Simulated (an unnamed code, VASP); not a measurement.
# Co3O4 in two plane-wave programs, part 2 of 2

Aim: how closely do two programs agree when they are given the same cell, functional and k mesh? The cell is taken from a series of runs on this material, whose earlier steps may have relaxed, scaled, displaced or heated it; both programs get it as it stands.

VASP 6.6.1 and the unnamed code.

So far: Set-up; the unnamed code: relaxation of cell and atoms, PBE with D3(BJ).

In doubt: warnings of the run leave room for a lower electronic state (step 2), so energies may not be the lowest and differences between runs may mislead.

### Step 3. VASP: relaxation of cell and atoms, PBE with D3(BJ)

Level of this step: PBE with D3(BJ), spin-polarised from a ferromagnetic start; plane waves and PAW (Co, O) (VASP).

The same cell, functional, mesh and smearing now go to VASP, with its own data sets.

Lines of VASP's logs that name or quote its potential files are left out.

Contents of INCAR:

```
SYSTEM = Co3O4
PREC = Accurate
ENCUT = 600
EDIFF = 1E-07
NELM = 200
ISMEAR = -1
SIGMA = 0.1
LREAL = .FALSE.
ALGO = Normal
GGA = PE
IVDW = 12
NBANDS = 76
ISPIN = 2
MAGMOM = 0.09 0.09 0.09 0.09 2.16 2.16 0.08 0.08 0.08 0.08 0.08 0.08 0.08 0.08
LASPH = .TRUE.
LMAXMIX = 4
LORBIT = 11
LWAVE = .FALSE.
LCHARG = .FALSE.
ISIF = 3
IBRION = 2
NSW = 80
EDIFFG = -0.005
GGA_COMPAT = .FALSE.
NELMIN = 4
KPAR = 4
```

Contents of POSCAR:

```
Co3O4
1.0
    0.0000000000      4.0325000000      4.0325000000
    4.0325000000      0.0000000000      4.0325000000
    4.0325000000      4.0325000000      0.0000000000
Co O
6 8
Direct
    0.6250000000      0.6250000000      0.6250000000
    0.1250000000      0.6250000000      0.6250000000
    0.6250000000      0.6250000000      0.1250000000
    0.6250000000      0.1250000000      0.6250000000
    0.0000000000      0.0000000000      0.0000000000
    0.2500000000      0.2500000000      0.2500000000
    0.3880000000      0.3880000000      0.3880000000
    0.4140000000      0.8620000000      0.8620000000
    0.3880000000      0.3880000000      0.8360000000
    0.8620000000      0.4140000000      0.8620000000
    0.8360000000      0.3880000000      0.3880000000
    0.8620000000      0.8620000000      0.8620000000
    0.3880000000      0.8360000000      0.3880000000
    0.8620000000      0.8620000000      0.4140000000
```

Contents of KPOINTS:

```
Automatic mesh
0
Gamma
7 7 7
0 0 0
```

The projector-augmented-wave data sets are Co and O (PBE family, release 64).

Run with:

```console
mpirun -np 4 vasp_std
```

Numbers of over 12 decimals in the logs are rounded to 6 here.

Log:

```text
[banner, memory and clock lines left out]
running    4 mpi-ranks, on    1 nodes
 distrk:  each k-point on    1 cores,    4 groups
 distr:  one band on    1 cores,    1 groups

 POSCAR found type information on POSCAR CoO
 POSCAR found :  2 types and      14 ions
 LDA part: xc-table for (Slater+PW92), standard interpolation
 POSCAR, INCAR and KPOINTS ok, starting setup
 FFT: planning ... GRIDC
 FFT: planning ... GRID_SOFT
 FFT: planning ... GRID
 WAVECAR not read
 entering main loop
       N       E                     dE             d eps       ncg     rms          rms(c)
DAV:   1     0.129739163616E+04    0.12974E+04   -0.48183E+04  6080   0.184E+03
DAV:   2     0.119521981759E+03   -0.11779E+04   -0.10576E+04  6160   0.472E+02
DAV:   3    -0.102708192872E+03   -0.22223E+03   -0.20244E+03  6364   0.214E+02
DAV:   4    -0.118078593201E+03   -0.15370E+02   -0.14979E+02  7168   0.580E+01
DAV:   5    -0.118438384189E+03   -0.35979E+00   -0.35855E+00  7112   0.893E+00    0.496E+01
DAV:   6    -0.114277449340E+03    0.41609E+01   -0.13088E+02  8664   0.119E+02    0.649E+01
DAV:   7    -0.103069674371E+03    0.11208E+02   -0.64654E+01  7892   0.140E+02    0.543E+01
DAV:   8    -0.989007722762E+02    0.41689E+01   -0.55137E+01  8536   0.521E+01    0.302E+01
DAV:   9    -0.952087252594E+02    0.36920E+01   -0.59031E+00  8528   0.317E+01    0.105E+01
DAV:  10    -0.957585199974E+02   -0.54979E+00   -0.11235E+00  7556   0.106E+01    0.864E+00
DAV:  11    -0.963223623195E+02   -0.56384E+00   -0.20205E-01  8892   0.536E+00    0.670E+00
DAV:  12    -0.964954777229E+02   -0.17312E+00   -0.17712E-01  9212   0.718E+00    0.326E+00
DAV:  13    -0.964504422837E+02    0.45035E-01   -0.92695E-02  8132   0.293E+00    0.178E+00
DAV:  14    -0.964397058335E+02    0.10736E-01   -0.32894E-02  9348   0.270E+00    0.873E-01
[...]
DAV:  18    -0.964442826517E+02   -0.59501E-05   -0.30430E-05  8564   0.667E-02    0.566E-02
DAV:  19    -0.964442726261E+02    0.10026E-04   -0.12038E-05  9316   0.618E-02    0.236E-02
DAV:  20    -0.964442725183E+02    0.10786E-06   -0.67794E-06  8472   0.219E-02    0.782E-03
DAV:  21    -0.964442722995E+02    0.21875E-06   -0.14041E-06  7420   0.843E-03    0.770E-03
DAV:  22    -0.964442727541E+02   -0.45463E-06   -0.35621E-07  6560   0.714E-03    0.415E-03
DAV:  23    -0.964442729029E+02   -0.14872E-06   -0.50579E-08  3936   0.282E-03    0.283E-03
DAV:  24    -0.964442730119E+02   -0.10902E-06   -0.37073E-08  3664   0.274E-03    0.665E-04
DAV:  25    -0.964442730338E+02   -0.21853E-07   -0.35095E-08  3432   0.119E-03
   1 F= -.99397617E+02 E0= -.99347516E+02  d E =-.993976E+02  mag=     5.9370
[...]
2 F= -.99405348E+02 E0= -.99353034E+02  d E =-.773121E-02  mag=     5.9337
[...]
3 F= -.99405366E+02 E0= -.99353156E+02  d E =-.774885E-02  mag=     5.9339
[...]
4 F= -.99405364E+02 E0= -.99352720E+02  d E =0.166000E-05  mag=     5.9336
 trial-energy change:    0.000002  1 .order   -0.000005   -0.000441    0.000430
 step:   0.4894(harm=  0.5016)  dis= 0.00029  next Energy=   -99.405474 (dE=-0.108E-03)
 bond charge predicted
       N       E                     dE             d eps       ncg     rms          rms(c)
DAV:   1    -0.964366770401E+02    0.20101E-02   -0.22005E-02  6680   0.827E-01    0.189E-01
DAV:   2    -0.964363719777E+02    0.30506E-03   -0.17980E-03  7876   0.402E-01    0.136E-01
DAV:   3    -0.964365331775E+02   -0.16120E-03   -0.82378E-04  8440   0.564E-01    0.209E-01
DAV:   4    -0.964362611593E+02    0.27202E-03   -0.29543E-04  8404   0.388E-01    0.657E-02
DAV:   5    -0.964362410960E+02    0.20063E-04   -0.36032E-05  8160   0.845E-02    0.209E-02
DAV:   6    -0.964362386956E+02    0.24003E-05   -0.10084E-05  7732   0.197E-02    0.907E-03
DAV:   7    -0.964362386562E+02    0.39421E-07   -0.26344E-06  7008   0.174E-02    0.451E-03
DAV:   8    -0.964362387347E+02   -0.78482E-07   -0.15352E-07  4484   0.422E-03
   5 F= -.99405473E+02 E0= -.99353050E+02  d E =-.106735E-03  mag=     5.9337
 curvature:  -0.26 expect dE=-0.694E-07 dE for cont linesearch -0.831E-08
 trial: gam= 0.01299 g(F)=  0.717E-07 g(S)=  0.197E-06 ort =-0.384E-05 (trialstep = 0.890E+00)
 search vector abs. value=  0.247E-06
 reached required accuracy - stopping structural energy minimisation
```

From OUTCAR (step 3):

```text
ion  position               nearest neighbor table
   1  0.625  0.625  0.625-   8 1.92  10 1.92  11 1.92  13 1.92   9 1.92  14 1.92   2 2.85   3 2.85
                             4 2.85   3 2.85   4 2.85   2 2.85
   2  0.125  0.625  0.625-   9 1.92  10 1.92  13 1.92  14 1.92   7 1.92  12 1.92   1 2.85   3 2.85
                             4 2.85   1 2.85   3 2.85   4 2.85
   3  0.625  0.625  0.125-   8 1.92  10 1.92  11 1.92  13 1.92  12 1.92   7 1.92   1 2.85   1 2.85
                             2 2.85   4 2.85   4 2.85   2 2.85
   4  0.625  0.125  0.625-   8 1.92   9 1.92  11 1.92  14 1.92  12 1.92   7 1.92   1 2.85   3 2.85
                             1 2.85   2 2.85   3 2.85   2 2.85
   5  0.000  0.000  0.000-  12 1.93  10 1.93   8 1.93  14 1.93
   6  0.250  0.250  0.250-   7 1.93   9 1.93  11 1.93  13 1.93
   7  0.388  0.388  0.388-   2 1.92   3 1.92   4 1.92   6 1.93
   8  0.414  0.862  0.862-   3 1.92   4 1.92   1 1.92   5 1.93
   9  0.388  0.388  0.836-   2 1.92   4 1.92   1 1.92   6 1.93
  10  0.862  0.414  0.862-   2 1.92   3 1.92   1 1.92   5 1.93
  11  0.836  0.388  0.388-   3 1.92   4 1.92   1 1.92   6 1.93
  12  0.862  0.862  0.862-   2 1.92   3 1.92   4 1.92   5 1.93
  13  0.388  0.836  0.388-   2 1.92   3 1.92   1 1.92   6 1.93
  14  0.862  0.862  0.414-   2 1.92   4 1.92   1 1.92   5 1.93

  LATTYP: Found a face centered cubic cell.
 ALAT       =     8.0650000000

 Subroutine GETGRP returns: Found 48 space group operations
 (whereof 24 operations were pure point group operations)

The static configuration has the point symmetry T_d .
 The point group associated with its full space group is O_h .

 Found     20 irreducible k-points:

   k-points           NKPTS =     20   k-points in BZ     NKDIM =     20   number of bands    NBANDS=     76

   dimension x,y,z NGX =    48 NGY =   48 NGZ =   48
   dimension x,y,z NGXF=    96 NGYF=   96 NGZF=   96

   ENCUT  =  600.0 eV  44.10 Ry    6.64 a.u.  11.39 11.39 11.39*2*pi/ulx,y,z

   NELECT =     102.0000    total number of electrons

 k-points in reciprocal lattice and weights: Automatic mesh
   0.00000000  0.00000000  0.00000000       0.003
   0.14285714  0.00000000  0.00000000       0.023
   0.28571429  0.00000000  0.00000000       0.023
   0.42857143  0.00000000  0.00000000       0.023
   0.14285714  0.14285714  0.00000000       0.017
   0.28571429  0.14285714  0.00000000       0.070
   0.42857143  0.14285714  0.00000000       0.070
  -0.42857143  0.14285714  0.00000000       0.070
  -0.28571429  0.14285714  0.00000000       0.070
[...]
-0.42857143  0.42857143  0.14285714       0.070
  -0.28571429  0.42857143  0.14285714       0.070

 Edisp (eV)   -2.96668

 average (electrostatic) potential at core
       1 -81.7396       2 -81.7396       3 -81.7396       4 -81.7396       5 -81.8292
       6 -81.8292       7 -69.2995       8 -69.2995       9 -69.2995      10 -69.2995
      11 -69.2995      12 -69.2995      13 -69.2995      14 -69.2995

 E-fermi :   7.2484

 spin component 1
 k-point     1 :       0.0000    0.0000    0.0000
  band No.  band energies     occupation
    ...
     50       6.3309      0.99990
     51       6.3309      0.99990
     52       6.5039      0.99942
     53       6.5040      0.99942
     54       6.5040      0.99942
     55       8.7516      0.00000
     56       8.7516      0.00000
     57       8.7517      0.00000
     58       8.8145      0.00000
     59       8.8146      0.00000
    ...

 k-point     2 :       0.1429    0.0000    0.0000
  band No.  band energies     occupation
    ...
     50       6.3637      0.99986
     51       6.4069      0.99978
     52       6.5275      0.99926
     53       6.5275      0.99926
     54       6.6101      0.99831
     55       8.6686      0.00000
     56       8.7112      0.00000
     57       8.7113      0.00000
     58       8.7591      0.00000
     59       8.7593      0.00000
    ...

 k-point     3 :       0.2857    0.0000    0.0000
  band No.  band energies     occupation
    ...
     50       6.4199      0.99975
     51       6.4766      0.99956
     52       6.5859      0.99867
     53       6.5860      0.99867
     54       6.7204      0.99494
     55       8.4758      0.00000
     56       8.6009      0.00000
     57       8.6010      0.00000
     58       8.6236      0.00000
     59       8.6238      0.00000
    ...

 k-point     4 :       0.4286    0.0000    0.0000
  band No.  band energies     occupation
    ...
     50       6.5002      0.99944
     51       6.5068      0.99940
     52       6.6217      0.99811
     53       6.6217      0.99811
     54       6.7639      0.99219
     55       8.3086      0.00002
     56       8.4950      0.00000
     57       8.4951      0.00000
     58       8.5088      0.00000
     59       8.5089      0.00000
    ...

 k-point     5 :       0.1429    0.1429    0.0000
  band No.  band energies     occupation
    ...
     50       6.3807      0.99983
     51       6.3807      0.99983
     52       6.4961      0.99946
     53       6.6297      0.99795
     54       6.6297      0.99795
     55       8.5450      0.00000
     56       8.7037      0.00000
     57       8.7037      0.00000
     58       8.7598      0.00000
     59       8.7598      0.00000
    ...

 k-point     6 :       0.2857    0.1429    0.0000
  band No.  band energies     occupation
    ...
     50       6.4140      0.99976
     51       6.4505      0.99966
     52       6.5163      0.99934
     53       6.7161      0.99514
     54       6.7402      0.99383
     55       8.3541      0.00002
     56       8.5661      0.00000
     57       8.5811      0.00000
     58       8.6810      0.00000
     59       8.7073      0.00000
    ...

 Edisp (eV)   -2.96923

  Total      -0.00437    -0.00437    -0.00437     0.00000     0.00000     0.00000
  in kB      -0.05363    -0.05363    -0.05363     0.00000     0.00000     0.00000
  external pressure =       -0.05 kB  Pullay stress =        0.00 kB

  energy-cutoff  :      600.00
  volume of cell :      130.47
      direct lattice vectors                 reciprocal lattice vectors
    -0.000000000  4.025530952  4.025530952    -0.124207218  0.124207218  0.124207218
     4.025530952 -0.000000000  4.025530952     0.124207218 -0.124207218  0.124207218
     4.025530952  4.025530952  0.000000000     0.124207218  0.124207218 -0.124207218

 POSITION                                       TOTAL-FORCE (eV/Angst)
 -----------------------------------------------------------------------------------
      5.03191      5.03191      5.03191         0.000000      0.000000      0.000000
      5.03191      3.01915      3.01915         0.000000      0.000000      0.000000
      3.01915      3.01915      5.03191         0.000000      0.000000      0.000000
      3.01915      5.03191      3.01915         0.000000      0.000000      0.000000
      0.00000      0.00000      0.00000         0.000000      0.000000      0.000000
      2.01277      2.01277      2.01277         0.000000      0.000000      0.000000
      3.11878      3.11878      3.11878        -0.000249     -0.000249     -0.000249
      6.94504      5.13155      5.13155         0.000249     -0.000249     -0.000249
      4.93228      4.93228      3.11878         0.000249      0.000249     -0.000249
      5.13155      6.94504      5.13155        -0.000249      0.000249     -0.000249
      3.11878      4.93228      4.93228        -0.000249      0.000249      0.000249
      6.94504      6.94504      6.94504         0.000249      0.000249      0.000249
      4.93228      3.11878      4.93228         0.000249     -0.000249      0.000249
      5.13155      5.13155      6.94504        -0.000249     -0.000249      0.000249
 -----------------------------------------------------------------------------------
    total drift:                                0.000000      0.000000     -0.000000

  FREE ENERGIE OF THE ION-ELECTRON SYSTEM (eV)
  ---------------------------------------------------
  free  energy   TOTEN  =       -99.4054727804 eV

  energy  without entropy=      -99.3006275030  energy(sigma->0) =      -99.35305014

 reached required accuracy - stopping structural energy minimisation

 total charge
# of ion       s       p       d       tot
------------------------------------------
    1        0.416   0.633   7.322   8.371
    2        0.416   0.633   7.322   8.371
    3        0.416   0.633   7.322   8.371
    4        0.416   0.633   7.322   8.371
    5        0.371   0.472   7.192   8.035
    6        0.371   0.472   7.192   8.035
    7        1.557   3.451   0.000   5.008
    8        1.557   3.451   0.000   5.008
    9        1.557   3.451   0.000   5.008
   10        1.557   3.451   0.000   5.008
   11        1.557   3.451   0.000   5.008
   12        1.557   3.451   0.000   5.008
   13        1.557   3.451   0.000   5.008
   14        1.557   3.451   0.000   5.008
--------------------------------------------------
tot         14.860  31.083  43.673  89.616

 magnetization (x)
# of ion       s       p       d       tot
------------------------------------------
    1        0.005   0.009   0.094   0.108
    2        0.005   0.009   0.094   0.108
    3        0.005   0.009   0.094   0.108
    4        0.005   0.009   0.094   0.108
    5        0.010   0.062   2.256   2.328
    6        0.010   0.062   2.256   2.328
    7        0.006   0.068   0.000   0.074
    8        0.006   0.068   0.000   0.074
    9        0.006   0.068   0.000   0.074
   10        0.006   0.068   0.000   0.074
   11        0.006   0.068   0.000   0.074
   12        0.006   0.068   0.000   0.074
   13        0.006   0.068   0.000   0.074
   14        0.006   0.068   0.000   0.074
--------------------------------------------------
tot          0.088   0.709   4.887   5.683

[... 6 further parts left out ...]
```

The run keeps the 48 symmetry operations of its start, so it cannot find a distortion of lower symmetry.

### Step 4. Comparison

Known differences besides the potentials themselves: VASP starts from the moments at which the unnamed code ended; the data sets hold 150 valence electrons in the unnamed code (on its default PAW (the set named soft_2) files) and 102 in VASP; the cutoff is 420 eV in the unnamed code and 600 eV in VASP; site moments are counted in spheres of each program's own size. Total energies have different zeros and are not compared.

The two programs side by side:

```
                                         quantity  unnamed   VASP  difference
                                      volume (Å³)  130.74  130.47     +0.21 %
edge a after relaxation, in the typed setting (Å)   5.697   5.693     +0.07 %
                                total moment (μB)    5.94    5.93       +0.01
                               moment on Co6 (μB)    2.16    2.33       -0.17
                               moment on Co5 (μB)    2.16    2.33       -0.17
                               moment on Co1 (μB)    0.09    0.11       -0.02
                               moment on Co2 (μB)    0.09    0.11       -0.02
                               moment on Co4 (μB)    0.09    0.11       -0.02
                               moment on Co3 (μB)    0.09    0.11       -0.02
                                moment on O7 (μB)    0.08    0.07        0.00
                                moment on O8 (μB)    0.08    0.07        0.00
```

### Step 5. Outcome

```
difference in volume (relaxation of cell and atoms, PBE with D3(BJ)) : 0.21 %
```

**Reading.** The difference in volume is 0.21 % (relaxation of cell and atoms, PBE with D3(BJ)), within the 1.2 % picked in this series as the mark of a large difference, as far as the stopping tolerances let one tell. The data sets hold unlike numbers of valence electrons (150 in the unnamed code and 102 in VASP), so part of the differences may come from the potentials. How closely two codes agree says nothing of how well the functional describes the real material.

[Lines on the potential files, build, host, timing and source positions are cut from VASP's logs without a mark.]

[Logs are printed without paths, hosts, clocks, repeated set-up lines and the standing remarks that a program may print on its own settings, such as how far it seeks lower states.]

[Hosts, paths, dates, database ids (printed as entryN), source tags and the programs' standing remarks are cut or masked in the printed files.]

[VASP runs that did not converge can be left out without a line of their own.]
